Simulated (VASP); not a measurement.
# LuAl2 (Fd-3m) in VASP: electric field gradients with r2SCAN

Aim: the electric field gradients of LuAl2 with r2SCAN.

All numbers are computed with VASP 6.6.1; they aren't measurements. Logs are shortened: lines on timing, memory, paths and dates and some standing lists are left out, and cuts for length are marked.

**1. The structure**

The structure is cubic, space group Fd-3m (No. 227). Conventional cell: a = 7.712 Å, b = 7.712 Å, c = 7.712 Å, α = 90.00°, β = 90.00°, γ = 90.00°. Lu (site symmetry -43m) has 12 Al at 3.20 Å and 4 Lu at 3.34 Å as nearest neighbours. Al (site symmetry -3m) is surrounded by 6 Al at 2.73 Å.

The cell comes from a database or a generator and needn't be the stable form of this composition.

**2. Electric field gradients, r2SCAN**

POSCAR

```
LuAl2
1.0
    0.0000000000      3.8561654466      3.8561654466
    3.8561654466      0.0000000000      3.8561654466
    3.8561654466      3.8561654466      0.0000000000
Lu Al
2 4
Direct
    0.0000000000      0.0000000000      0.0000000000
    0.2500000000      0.2500000000      0.2500000000
    0.6250000000      0.6250000000      0.6250000000
    0.1250000000      0.6250000000      0.6250000000
    0.6250000000      0.1250000000      0.6250000000
    0.6250000000      0.6250000000      0.1250000000
```

INCAR.step1

```
SYSTEM = LuAl2
PREC = Accurate
ENCUT = 520
ISMEAR = -1
SIGMA = 0.05
LREAL = .FALSE.
LASPH = .TRUE.
NELM = 100
NBANDS = 40
GGA = PE
ALGO = Normal
EDIFF = 1E-4
LWAVE = .TRUE.
LCHARG = .FALSE.
```

INCAR.step2

```
SYSTEM = LuAl2
PREC = Accurate
ENCUT = 520
EDIFF = 1E-8
ISMEAR = -1
SIGMA = 0.05
LREAL = .FALSE.
LASPH = .TRUE.
NELM = 100
ALGO = Normal
ISIF = 2
LWAVE = .FALSE.
LCHARG = .FALSE.
METAGGA = R2SCAN
LMIXTAU = .TRUE.
LEFG = .TRUE.
NBANDS = 40
ISTART = 1
```

KPOINTS

```
Automatic mesh
0
G
  6 6 6
  0 0 0
```

Potentials or basis: VASP PAW PBE potentials, release 64 (Lu, Al).

Run with:

```sh
cat potpaw_PBE.64/Lu/POTCAR potpaw_PBE.64/Al/POTCAR > POTCAR
cp INCAR.step1 INCAR
mpirun -np 1 vasp_std > vasp.out
cp INCAR.step2 INCAR
mpirun -np 1 vasp_std > vasp.out
```

OUTCAR:

```text
SYSTEM = LuAl2
   PREC = Accurate
   ENCUT = 520
   EDIFF = 1E-8
   ISMEAR = -1
   LREAL = .FALSE.
   LASPH = .TRUE.
   NELM = 100
   ISIF = 2
   METAGGA = R2SCAN
   ISTART = 1

 ion  position               nearest neighbor table
   1  0.000  0.000  0.000-   3 3.20   5 3.20   6 3.20   3 3.20   4 3.20   6 3.20   3 3.20   4 3.20
                             5 3.20   4 3.20   5 3.20   6 3.20   2 3.34   2 3.34   2 3.34   2 3.34
   2  0.250  0.250  0.250-   4 3.20   5 3.20   6 3.20   3 3.20   4 3.20   5 3.20   3 3.20   4 3.20
                             6 3.20   3 3.20   5 3.20   6 3.20   1 3.34   1 3.34   1 3.34   1 3.34
   3  0.625  0.625  0.625-   4 2.73   5 2.73   6 2.73   6 2.73   5 2.73   4 2.73   1 3.20   2 3.20
                             1 3.20   2 3.20   1 3.20   2 3.20
   4  0.125  0.625  0.625-   3 2.73   6 2.73   5 2.73   3 2.73   5 2.73   6 2.73   2 3.20   1 3.20
                             1 3.20   2 3.20   2 3.20   1 3.20
   5  0.625  0.125  0.625-   3 2.73   6 2.73   3 2.73   4 2.73   6 2.73   4 2.73   2 3.20   1 3.20
                             2 3.20   2 3.20   1 3.20   1 3.20
   6  0.625  0.625  0.125-   3 2.73   3 2.73   4 2.73   5 2.73   5 2.73   4 2.73   1 3.20   2 3.20
                             1 3.20   2 3.20   1 3.20   2 3.20

  LATTYP: Found a face centered cubic cell.
 ALAT       =     7.7123308932

  Lattice vectors:

 A1 = (   0.0000000000,   3.8561654466,   3.8561654466)
 A2 = (   3.8561654466,   0.0000000000,   3.8561654466)
 A3 = (   3.8561654466,   3.8561654466,   0.0000000000)

Analysis of symmetry for initial positions (statically):
=====================================================================
 Subroutine PRICEL returns:
 Original cell was already a primitive cell.

 Routine SETGRP: Setting up the symmetry group for a
 face centered cubic supercell.

 Subroutine GETGRP returns: Found 48 space group operations
 (whereof 24 operations were pure point group operations)
 out of a pool of 48 trial point group operations.

The static configuration has the point symmetry T_d .
 The point group associated with its full space group is O_h .

Analysis of symmetry for dynamics (positions and initial velocities):
=====================================================================
 Subroutine PRICEL returns:
 Original cell was already a primitive cell.

 Routine SETGRP: Setting up the symmetry group for a
 face centered cubic supercell.

 Subroutine GETGRP returns: Found 48 space group operations
 (whereof 24 operations were pure point group operations)
 out of a pool of 48 trial point group operations.

The dynamic configuration has the point symmetry T_d .
 The point group associated with its full space group is O_h .

 Subroutine INISYM returns: Found 48 space group operations
 (whereof 24 operations are pure point group operations),
 and found     1 'primitive' translations

----------------------------------------------------------------------------------------

                                     Primitive cell

  volume of cell :     114.6825

  direct lattice vectors                    reciprocal lattice vectors
     0.000000000  3.856165447  3.856165447    -0.129662486  0.129662486  0.129662486
     3.856165447  0.000000000  3.856165447     0.129662486 -0.129662486  0.129662486
     3.856165447  3.856165447  0.000000000     0.129662486  0.129662486 -0.129662486

  length of vectors
     5.453441473  5.453441473  5.453441473     0.224582014  0.224582014  0.224582014

  position of ions in fractional coordinates (direct lattice)
     0.000000000  0.000000000  0.000000000
     0.250000000  0.250000000  0.250000000
     0.625000000  0.625000000  0.625000000
     0.125000000  0.625000000  0.625000000
     0.625000000  0.125000000  0.625000000
     0.625000000  0.625000000  0.125000000

  ion indices of the primitive-cell ions
   primitive index   ion index
[... 65 lines left out ...]
   LSORBIT =      F    spin-orbit coupling
   LASPH  =      T    aspherical Exc in radial PAW
   ENCUT  =  520.0 eV  38.22 Ry    6.18 a.u.  10.14 10.14 10.14*2*pi/ulx,y,z
   NELM   =    100;   NELMIN=  2; NELMDL=  0     # of ELM steps
   EDIFF  = 0.1E-07   stopping-criterion for ELM
   LREAL  =      F    real-space projection
   EDIFFG = 0.1E-06   stopping-criterion for IOM
   NSW    =      0    number of steps for IOM
   IBRION =     -1    ionic relax: 0-MD 1-quasi-New 2-CG
   NFREE  =      0    steps in history (QN), initial steepest desc. (CG)
   ISIF   =      2    stress and relaxation
   ISYM   =      2    0-nonsym 1-usesym 2-fastsym
   POTIM  = 0.5000    time-step for ionic-motion
   TEBEG  =    0.0;   TEEND  =   0.0 temperature during run
   PSTRESS=    0.0 pullay stress
   NELECT =      62.0000    total number of electrons
   NUPDOWN=      -1.0000    fix difference up-down
   EMIN   =  10.00;   EMAX   =-10.00  energy-range for DOS
   EFERMI =   0.00;   METHOD = LEGACY
   ISMEAR =    -1;   SIGMA  =   0.05  broadening in eV -4-tet -1-fermi 0-gaus
   EFERMI_NEDOS =   21; number of points for ismear=-14 and -15
   IALGO  =     38    algorithm
   IMIX   =      4    mixing-type and parameters
     AMIX     =   0.40;   BMIX     =  1.00
     AMIX_MAG =   1.60;   BMIX_MAG =  1.00
  volume/ion in A,a.u.               =      19.11       128.99
  Fermi-wavevector in a.u.,A,eV,Ry     =   1.333643  2.520221 24.199388  1.778605
  Thomas-Fermi vector in A             =   2.462486
   LORBIT       =      0    0 simple, 1 ext, 2 COOP (PROOUT), +10 PAW based schemes
   METAGGA = R2SCAN    functional components
   LHFCALC =     F    Hartree Fock is set to
   AEXX    =    0.0000 exact exchange contribution
   IVDW    =     0    specifies the selected vdW correction
   LEPSILON=     F    determine dielectric tensor
   LRPA    =     F    only Hartree local field effects (RPA)
 non-spin polarized calculation
  energy-cutoff  :      520.00
  volume of cell :      114.68
 maximum number of plane-waves:      3119
 NGX is ok and might be reduce to    42
   NGX = 21   NGY = 21   NGZ = 21

 number of electron      61.9999998 magnetization

 Free energy of the ion-electron system (eV)
  ---------------------------------------------------
  ext. energy  EPLUGINS =         0.00000000
  ---------------------------------------------------
  free energy    TOTEN  =      -106.39401456 eV

  energy without entropy =     -106.37057600  energy(sigma->0) =     -106.38229528

 E-fermi :   5.6229     XC(G=0): -11.5935

 val. band max:        5.6195103347   @ k =   0.0000   0.0000   0.0000
 cond. band min:       5.6473454076   @ k =   0.3333   0.3333   0.0000
 fundamental gap:      0.0278350729
 Fermi energy:         5.6228513157

 k-point     1 :       0.0000    0.0000    0.0000
  band No.  band energies     occupation
      1     -52.0259      2.00000
      2     -51.9927      2.00000
      3     -22.1398      2.00000
      4     -22.1398      2.00000
      5     -22.1398      2.00000
      6     -21.9507      2.00000
[... 677 lines left out ...]
     39      10.4748      0.00000
     40      10.4748      0.00000

------------------------ aborting loop because EDIFF is reached ----------------------------------------

  FORCE on cell =-STRESS in cart. coord.  units (eV):
  Direction    XX          YY          ZZ          XY          YZ          ZX
  --------------------------------------------------------------------------------------
  -------------------------------------------------------------------------------------
  Total       -0.1430663     -0.1430663     -0.1430663      0.0000000      0.0000000      0.0000000
  in kB       -1.9987156     -1.9987156     -1.9987156      0.0000000      0.0000000      0.0000000
  external PRESSURE =      -1.9987156 kB  Pullay stress =       0.0000000 kB

 VOLUME and BASIS-vectors are now :
 -----------------------------------------------------------------------------
  energy-cutoff  :      520.00
  volume of cell :      114.68
      direct lattice vectors                 reciprocal lattice vectors
     0.000000000  3.856165447  3.856165447    -0.129662486  0.129662486  0.129662486
     3.856165447  0.000000000  3.856165447     0.129662486 -0.129662486  0.129662486
     3.856165447  3.856165447  0.000000000     0.129662486  0.129662486 -0.129662486

 POSITION                                       TOTAL-FORCE (eV/Angst)
 -----------------------------------------------------------------------------------
      0.00000      0.00000      0.00000        -0.000000     -0.000000     -0.000000
      1.92808      1.92808      1.92808         0.000000      0.000000      0.000000
      4.82021      4.82021      4.82021        -0.000000     -0.000000      0.000000
      4.82021      2.89212      2.89212        -0.000000     -0.000000      0.000000
      2.89212      4.82021      2.89212        -0.000000     -0.000000      0.000000
      2.89212      2.89212      4.82021        -0.000000     -0.000000      0.000000
 -----------------------------------------------------------------------------------
    total drift:                               -0.000000     -0.000000      0.000000

  FREE ENERGIE OF THE ION-ELECTRON SYSTEM (eV)
  ---------------------------------------------------
  free  energy   TOTEN  =      -106.3940145557 eV

  energy  without entropy=     -106.3705759996  energy(sigma->0) =     -106.38229528

 Electric field gradients (V/A^2)
---------------------------------------------------------------------
 ion       V_xx      V_yy      V_zz      V_xy      V_xz      V_yz
---------------------------------------------------------------------
   1      -0.000    -0.000    -0.000    -0.002    -0.002    -0.002
   2       0.000    -0.000    -0.000    -0.002    -0.002    -0.002
   3      -0.000    -0.000    -0.000     2.716     2.716     2.716
   4       0.000    -0.000    -0.000    -2.716    -2.716     2.716
   5      -0.000     0.000    -0.000    -2.716     2.716    -2.716
   6      -0.000    -0.000     0.000     2.716    -2.716    -2.716
---------------------------------------------------------------------

 Electric field gradients after diagonalization (V/A^2)
 (convention: |V_zz| > |V_xx| > |V_yy|)
----------------------------------------------------------------------
 ion       V_xx      V_yy      V_zz     asymmetry (V_yy - V_xx)/ V_zz
----------------------------------------------------------------------
   1       0.002     0.002    -0.004       0.000
   2       0.002     0.002    -0.004       0.000
   3      -2.716    -2.716     5.432       0.000
   4      -2.716    -2.716     5.432       0.000
   5      -2.716    -2.716     5.432       0.000
   6      -2.716    -2.716     5.432       0.000
----------------------------------------------------------------------

           NMR quadrupolar parameters

 Cq : quadrupolar parameter    Cq=e*Q*V_zz/h
 eta: asymmetry parameters     (V_yy - V_xx)/ V_zz
 Q  : nuclear electric quadrupole moment in mb (millibarn)
----------------------------------------------------------------------
 ion       Cq(MHz)       eta       Q (mb)
----------------------------------------------------------------------
   1      -0.000       0.000       1.000
   2      -0.000       0.000       1.000
   3       0.013       0.000       1.000
   4       0.013       0.000       1.000
   5       0.013       0.000       1.000
   6       0.013       0.000       1.000
----------------------------------------------------------------------
```

Wall time 5.7 min (1 thread of Intel Xeon Platinum 8488C (Sapphire Rapids), shared host); peak memory 0.31 GiB.

Results:

| Property | Result |
| --- | --- |
| Free energy | -106.3940 eV |
| Pressure | -0.2 GPa |
| Band gap on the k mesh | none (metal or under the smearing width) |

Electric field gradients, principal values (V/Å²):
```tsv
atom	Vxx	Vyy	Vzz
1 Lu	0.002	0.002	-0.004
2 Lu	0.002	0.002	-0.004
3 Al	-2.716	-2.716	5.432
4 Al	-2.716	-2.716	5.432
5 Al	-2.716	-2.716	5.432
6 Al	-2.716	-2.716	5.432
```

Caveat: the PAW data sets were made with another functional, which shifts forces and pressure a little. The run has no spin-orbit coupling, so splittings on Lu are missing.
